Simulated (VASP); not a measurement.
# A point defect in a supercell of SnPHO3, part 2 of 6

Wanted: what a point defect costs in SnPHO3 and how the lattice relaxes round it. The start is a cell from a database of measured crystal structures.

VASP 6.6.1, plane waves and PAW; the level of theory is named at each step.

So far. Step 3 (Going on with the relaxation): The run ended after 3 ionic steps, 0.001 eV below its first step, once forces and stress met EDIFFG = -0.03.

### 4. Relax the host again, on a new basis

Level of this step: PBE; plane waves and PAW (Sn, P, O, H) (VASP).

The volume changed by more than 5 %, so the plane waves of the start no longer fit; a second relaxation removes that error.

File INCAR:

```
SYSTEM = SnPHO3
PREC = Normal
ENCUT = 520
EDIFF = 1E-05
NELM = 120
ISMEAR = 0
SIGMA = 0.05
LREAL = Auto
ALGO = Fast
GGA = PE
NBANDS = 40
LORBIT = 11
LWAVE = .FALSE.
LCHARG = .FALSE.
KPAR = 4
IBRION = 2
NSW = 30
ISIF = 3
EDIFFG = -0.03
POTIM = 0.4
```

File POSCAR:

```
SnPHO3
1.0
    3.6147155266     -6.4159571158      0.0421523553
    3.6147155266      6.4159571158      0.0421523553
   -2.4094957296      0.0000000000      4.1546634052
Sn P O H
2 2 6 2
Direct
    0.9788492553      0.2596444271      0.5894052710
    0.2596444271      0.9788492553      0.0894052710
    0.3542087324      0.6350912905      0.3855325181
    0.6350912905      0.3542087324      0.8855325181
    0.2034608402      0.5950686077      0.5736526014
    0.5950686077      0.2034608402      0.0736526014
    0.4269757376      0.8542924046      0.3270480364
    0.8542924046      0.4269757376      0.8270480364
    0.2398534345      0.4086556306      0.0831607854
    0.4086556306      0.2398534345      0.5831607854
    0.5700941565      0.6930854828      0.5843307877
    0.6930854828      0.5700941565      0.0843307877
```

File KPOINTS:

```
Automatic mesh
0
Gamma
3 3 4
0 0 0
```

PAW data sets: Sn, P, O and H (PBE family, release 64).

The run is started by

```sh
$ mpirun -np 4 vasp_std
```

The program printed:

```text
[... set-up lines as in an earlier step ...]
 entering main loop
       N       E                     dE             d eps       ncg     rms          rms(c)
DAV:   1     0.354765432502E+03    0.35477E+03   -0.26620E+04  1120   0.123E+03
DAV:   2    -0.478303912305E+02   -0.40260E+03   -0.38956E+03  1440   0.269E+02
DAV:   3    -0.828089223876E+02   -0.34979E+02   -0.34707E+02  1344   0.864E+01
DAV:   4    -0.834292272994E+02   -0.62030E+00   -0.61887E+00  1480   0.118E+01
DAV:   5    -0.834390468575E+02   -0.98196E-02   -0.98152E-02  1408   0.147E+00    0.290E+01
RMM:   6    -0.734269348345E+02    0.10012E+02   -0.34711E+01  1120   0.251E+01    0.128E+01
RMM:   7    -0.734746802677E+02   -0.47745E-01   -0.35072E+00  1130   0.712E+00    0.612E+00
RMM:   8    -0.733813395838E+02    0.93341E-01   -0.53424E-01  1123   0.376E+00    0.894E-01
RMM:   9    -0.733915157484E+02   -0.10176E-01   -0.14510E-01  1202   0.141E+00    0.384E-01
RMM:  10    -0.733964365315E+02   -0.49208E-02   -0.35514E-02  1179   0.720E-01    0.237E-01
RMM:  11    -0.733965697202E+02   -0.13319E-03   -0.55661E-03  1166   0.333E-01    0.923E-02
RMM:  12    -0.733966198822E+02   -0.50162E-04   -0.16876E-03  1131   0.188E-01    0.290E-02
RMM:  13    -0.733966903350E+02   -0.70453E-04   -0.48763E-04  1258   0.893E-02    0.207E-02
RMM:  14    -0.733966922013E+02   -0.18663E-05   -0.83138E-05  1060   0.377E-02
   1 F= -.73396692E+02 E0= -.73396692E+02  d E =-.733967E+02
 curvature:   0.00 expect dE= 0.000E+00 dE for cont linesearch  0.000E+00
 trial: gam= 0.00000 g(F)=  0.210E-03 g(S)=  0.117E-03 ort = 0.000E+00 (trialstep = 0.100E+01)
 search vector abs. value=  0.327E-03
 reached required accuracy - stopping structural energy minimisation
```

The job ended after 37 s (4 MPI ranks of AMD EPYC 7R43, shared host; peak memory 0.87 GiB).

OUTCAR, selected parts (step 4):

```text
  LATTYP: Found a base centered monoclinic cell.
 ALAT       =     7.2299225886
 B/A-ratio  =     1.7748342495
 C/A-ratio  =     0.6642949445
 COS(beta)  =    -0.4915644721

 Found     14 irreducible k-points:

   NELECT =      56.0000    total number of electrons

 E-fermi :   1.1255

 k-point     1 :       0.0000    0.0000    0.0000
  band No.  band energies     occupation
    ...
     24      -0.9422      2.00000
     25      -0.6737      2.00000
     26      -0.5271      2.00000
     27       0.1675      2.00000
     28       0.8815      2.00000
     29       4.8251      0.00000
     30       5.7322      0.00000
     31       6.1226      0.00000
     32       6.2129      0.00000
     33       6.4304      0.00000
    ...

 k-point     2 :       0.3333    0.0000    0.0000
  band No.  band energies     occupation
    ...
     24      -0.8181      2.00000
     25      -0.7413      2.00000
     26      -0.5601      2.00000
     27       0.1695      2.00000
     28       0.7416      2.00000
     29       5.0902      0.00000
     30       5.5988      0.00000
     31       5.9040      0.00000
     32       6.3043      0.00000
     33       6.6656      0.00000
    ...

  Total        0.0800027      0.0568488      0.1336966      0.0000000      0.0000000      0.0665162
  in kB        0.6606731      0.4694646      1.1040848      0.0000000      0.0000000      0.5492995
  external PRESSURE =       0.7447409 kB  Pullay stress =       0.0000000 kB

 POSITION                                       TOTAL-FORCE (eV/Angst)
 -----------------------------------------------------------------------------------
      3.05663     -4.61439      2.50099         0.022763      0.008807      0.007218
      4.26138      4.61439      0.42365         0.022763     -0.008807      0.007218
      2.64710      1.80213      1.64346        -0.024386     -0.012016     -0.002564
      1.44235     -1.80213      3.72079        -0.024386      0.012016     -0.002564
      1.50424      2.51254      2.41699         0.015678     -0.016088     -0.000406
      2.70899     -2.51254      0.33966         0.015678      0.016088     -0.000406
      3.84340      2.74165      1.41278         0.003590      0.001146     -0.006687
      2.63865     -2.74165      3.49011         0.003590     -0.001146     -0.006687
      2.14380      1.08303      0.37284        -0.013629      0.018936      0.010400
      0.93905     -1.08303      2.45017        -0.013629     -0.018936      0.010400
      3.15809      0.78911      2.48094        -0.004015     -0.005123     -0.007961
      4.36284     -0.78911      0.40361        -0.004015      0.005123     -0.007961
 -----------------------------------------------------------------------------------
    total drift:                               -0.028089      0.000000      0.036977

  FREE ENERGIE OF THE ION-ELECTRON SYSTEM (eV)
  ---------------------------------------------------
  free  energy   TOTEN  =       -73.3966922013 eV

  energy  without entropy=      -73.3966922013  energy(sigma->0) =      -73.39669220

 total charge
# of ion       s       p       d       tot
------------------------------------------
    1        1.586   0.974   0.214   2.774
    2        1.586   0.974   0.214   2.774
    3        0.932   1.501   0.000   2.433
    4        0.932   1.501   0.000   2.433
    5        1.571   3.552   0.000   5.123
    6        1.571   3.552   0.000   5.123
    7        1.568   3.576   0.000   5.144
    8        1.568   3.576   0.000   5.144
    9        1.571   3.558   0.000   5.129
   10        1.571   3.558   0.000   5.129
   11        0.602   0.023   0.000   0.625
   12        0.602   0.023   0.000   0.625
--------------------------------------------------
tot         15.660  26.369   0.429  42.458

[... 7 parts as in an earlier step ...]

[... 7 further parts left out ...]
```

CONTCAR:

```
SnPHO3
   1.00000000000000
     3.6147155266000000   -6.4159571158000004    0.0421523553000000
     3.6147155266000000    6.4159571158000004    0.0421523553000000
    -2.4094957296000001    0.0000000000000000    4.1546634052000000
  Sn              P               O               H
     2     2     6     2
Direct
     0.9788492552999983    0.2596444270999996    0.5894052709999968
     0.2596444270999996    0.9788492552999983    0.0894052709999968
     0.3542087323999965    0.6350912905000001    0.3855325180999998
     0.6350912905000001    0.3542087323999965    0.8855325180999998
     0.2034608402000018    0.5950686077000000    0.5736526013999992
     0.5950686077000000    0.2034608402000018    0.0736526013999992
     0.4269757376000030    0.8542924046000024    0.3270480364000008
     0.8542924046000024    0.4269757376000030    0.8270480364000008
     0.2398534344999987    0.4086556306000020    0.0831607853999969
     0.4086556306000020    0.2398534344999987    0.5831607853999969
     0.5700941564999980    0.6930854828000008    0.5843307876999972
     0.6930854828000008    0.5700941564999980    0.0843307876999972
```

Little changed from the start: no atom moved by 0.005 Å and no cell edge by 0.1 %.

This step gave:

```
electronic cycles              : 14
free energy (TOTEN)            : -73.3967 eV
Fermi energy                   : 1.125 eV
gap on the k-mesh              : 3.846 eV
least direct gap on the k-mesh : 3.944 eV
```

The start already met the threshold, so nothing moved.

### 5. Screening in the host

Charged cells interact with their images through the host's screening, so the correction needs its dielectric constant.

File INCAR:

```
SYSTEM = SnPHO3
PREC = Accurate
ENCUT = 400
EDIFF = 1E-08
NELM = 120
ISMEAR = 0
SIGMA = 0.05
LREAL = .FALSE.
ALGO = Normal
GGA = PE
NBANDS = 40
LWAVE = .FALSE.
LCHARG = .FALSE.
KPAR = 4
LEPSILON = .TRUE.
IBRION = 8
NSW = 1
```

POSCAR is that of step 4.

File KPOINTS:

```
Automatic mesh
0
Gamma
4 4 6
0 0 0
```

The run is started by

```sh
$ mpirun -np 4 vasp_std
```

The program printed:

```text
[... set-up lines as in an earlier step ...]
 entering main loop
       N       E                     dE             d eps       ncg     rms          rms(c)
DAV:   1     0.311313347693E+03    0.31131E+03   -0.23191E+04  2728   0.998E+02
DAV:   2    -0.526814440188E+02   -0.36399E+03   -0.35278E+03  3408   0.252E+02
DAV:   3    -0.827871822764E+02   -0.30106E+02   -0.29850E+02  3264   0.795E+01
DAV:   4    -0.833187145295E+02   -0.53153E+00   -0.53003E+00  3568   0.107E+01
[...]
DAV:  17    -0.734997651234E+02   -0.84503E-07   -0.25694E-07  3440   0.306E-03    0.781E-04
DAV:  18    -0.734997651907E+02   -0.67300E-07   -0.62061E-08  3304   0.124E-03    0.491E-04
DAV:  19    -0.734997651952E+02   -0.44811E-08   -0.87297E-09  2448   0.539E-04
   1 F= -.73499765E+02 E0= -.73499765E+02  d E =-.163255E-14
 Linear response reoptimize wavefunctions to high precision
DAV:   1    -0.734997651938E+02    0.14611E-08   -0.23742E-09  2208   0.265E-04
DAV:   2    -0.734997651938E+02   -0.74579E-10   -0.43391E-10  2168   0.105E-04
 Linear response G [H, r] |phi>, progress :
  Direction:   1
       N       E                     dE             d eps       ncg     rms
 LRF_COMMUTATOR internal error: the vector H(1)-e(1) S(1) |phi(0)> is not orthog
 onal to |phi(0)> (1.023279979240899E-004,7.805605120592141E-015)
 LRF_COMMUTATOR internal error: the vector H(1)-e(1) S(1) |phi(0)> is not orthog
 onal to |phi(0)> (1.417537136250840E-004,-1.940374944053858E-014)
 LRF_COMMUTATOR internal error: the vector H(1)-e(1) S(1) |phi(0)> is not orthog
 onal to |phi(0)> (1.498297656351774E-004,-1.287815340478282E-014)
 LRF_COMMUTATOR internal error: the vector H(1)-e(1) S(1) |phi(0)> is not orthog
 onal to |phi(0)> (1.490350169564315E-004,7.680054509018319E-015)
 LRF_COMMUTATOR internal error: the vector H(1)-e(1) S(1) |phi(0)> is not orthog
 onal to |phi(0)> (-1.779359242158052E-004,-1.092875789865388E-014)
 LRF_COMMUTATOR internal error: the vector H(1)-e(1) S(1) |phi(0)> is not orthog
 onal to |phi(0)> (-1.082571230256776E-004,-6.132878639803658E-017)
 LRF_COMMUTATOR internal error: the vector H(1)-e(1) S(1) |phi(0)> is not orthog
 onal to |phi(0)> (1.003707566479897E-004,1.648420931159534E-015)
 LRF_COMMUTATOR internal error: the vector H(1)-e(1) S(1) |phi(0)> is not orthog
 onal to |phi(0)> (1.429435154189293E-004,-6.204238511831051E-015)
 LRF_COMMUTATOR internal error: the vector H(1)-e(1) S(1) |phi(0)> is not orthog
 onal to |phi(0)> (-1.199525961915749E-004,4.644742007657576E-016)
 LRF_COMMUTATOR internal error: the vector H(1)-e(1) S(1) |phi(0)> is not orthog
 onal to |phi(0)> (1.264995533241131E-004,8.341249391044109E-015)
 LRF_COMMUTATOR internal error: the vector H(1)-e(1) S(1) |phi(0)> is not orthog
 onal to |phi(0)> (1.063334067210285E-004,-1.494897955423014E-015)
 LRF_COMMUTATOR internal error: the vector H(1)-e(1) S(1) |phi(0)> is not orthog
[...]
RMM:   4    -0.371913595139E+00   -0.11196E-02   -0.35152E-04  6701   0.781E-02    0.633E-02
[...]
RMM:  13    -0.372447303662E+00   -0.19204E-07    0.13520E-08  8303   0.554E-05    0.698E-06
RMM:  14    -0.372447286558E+00    0.17104E-07   -0.14737E-08  8348   0.510E-05    0.226E-06
RMM:  15    -0.372447280955E+00    0.56036E-08   -0.17578E-08  8620   0.483E-05    0.649E-07
 first order change of Fermi-energy  -0.13095E+00
 force on displaced ion       5 direction 2 :   8.417 -12.175  -7.768
 Born effective charge ion    5 direction 2 :   0.120  -1.082  -0.633
 Linear response progress:
  Degree of freedom:   9/ 18
       N       E                     dE             d eps       ncg     rms          rms(c)
RMM:   1    -0.376744350727E+00   -0.37674E+00    0.33739E-01  8495   0.272E+00
RMM:   2    -0.368042196722E+00    0.87022E-02   -0.11561E-02  6823   0.442E-01    0.299E-01
RMM:   3    -0.369053885723E+00   -0.10117E-02   -0.20821E-03  7264   0.180E-01    0.163E-01
RMM:   4    -0.370241943933E+00   -0.11881E-02   -0.39636E-04  6756   0.806E-02    0.653E-02
[...]
RMM:  12    -0.370798557016E+00    0.67327E-07   -0.25973E-09  8152   0.708E-05    0.947E-06
RMM:  13    -0.370798589063E+00   -0.32047E-07   -0.21626E-08  8153   0.626E-05    0.429E-06
RMM:  14    -0.370798587414E+00    0.16491E-08    0.21484E-08  8698   0.575E-05    0.175E-06
 first order change of Fermi-energy  -0.48165E+00
 force on displaced ion       5 direction 3 :  11.229  -7.767 -12.799
 Born effective charge ion    5 direction 3 :   0.572  -0.330  -1.426
 Linear response progress:
  Degree of freedom:  10/ 18
       N       E                     dE             d eps       ncg     rms          rms(c)
RMM:   1    -0.387683228855E+00   -0.38768E+00    0.40266E-01  8478   0.287E+00
RMM:   2    -0.369791304110E+00    0.17892E-01   -0.16171E-02  6824   0.554E-01    0.451E-01
RMM:   3    -0.370352998414E+00   -0.56169E-03   -0.41611E-03  7404   0.256E-01    0.247E-01
RMM:   4    -0.371585500337E+00   -0.12325E-02   -0.70657E-04  7067   0.105E-01    0.101E-01
[...]
RMM:  12    -0.372138790403E+00    0.43083E-07   -0.90597E-08  7828   0.729E-05    0.108E-05
RMM:  13    -0.372138850236E+00   -0.59833E-07   -0.79602E-08  8124   0.590E-05    0.577E-06
RMM:  14    -0.372138856964E+00   -0.67285E-08   -0.25778E-08  8501   0.526E-05    0.179E-06
 first order change of Fermi-energy  -0.18674E+00
 force on displaced ion       7 direction 1 : -25.286 -17.660   4.591
 Born effective charge ion    7 direction 1 :  -2.189  -1.040   0.123
 Linear response progress:
  Degree of freedom:  11/ 18
       N       E                     dE             d eps       ncg     rms          rms(c)
RMM:   1    -0.381769587541E+00   -0.38177E+00    0.39392E-01  8481   0.281E+00
RMM:   2    -0.371528709711E+00    0.10241E-01   -0.13987E-02  6739   0.495E-01    0.363E-01
RMM:   3    -0.372315910787E+00   -0.78720E-03   -0.24292E-03  7464   0.189E-01    0.205E-01
RMM:   4    -0.373865922189E+00   -0.15500E-02   -0.11060E-03  7231   0.125E-01    0.616E-02
RMM:   5    -0.374154333821E+00   -0.28841E-03   -0.91060E-05  7894   0.331E-02    0.213E-02
RMM:   6    -0.374012166962E+00    0.14217E-03   -0.22377E-05  7466   0.173E-02    0.456E-03
RMM:   7    -0.374036228304E+00   -0.24061E-04   -0.70044E-07  7870   0.382E-03    0.252E-03
RMM:   8    -0.374031597816E+00    0.46305E-05   -0.10829E-07  7379   0.233E-03    0.769E-04
RMM:   9    -0.374028572162E+00    0.30257E-05    0.69864E-08  7754   0.921E-04    0.313E-04
```

The job ended after 46 min (4 MPI ranks).

The run was stopped at its time limit, so it gives no result of its own.

[end of part 2 of 6]

[Lines on the potential files, build, host, timing and source positions are cut from VASP's logs without a mark.]

[Logs are printed without paths, hosts, clocks, repeated set-up lines and the standing remarks that a program may print on its own settings, such as how far it seeks lower states.]

[Hosts, paths, dates, database ids (printed as entryN), source tags and the programs' standing remarks are cut or masked in the printed files.]

[In band tables of VASP the shares of atoms and orbitals are scaled to a sum of 1 inside the atoms' spheres.]

[Runs that stopped without an error message from VASP are left out.]
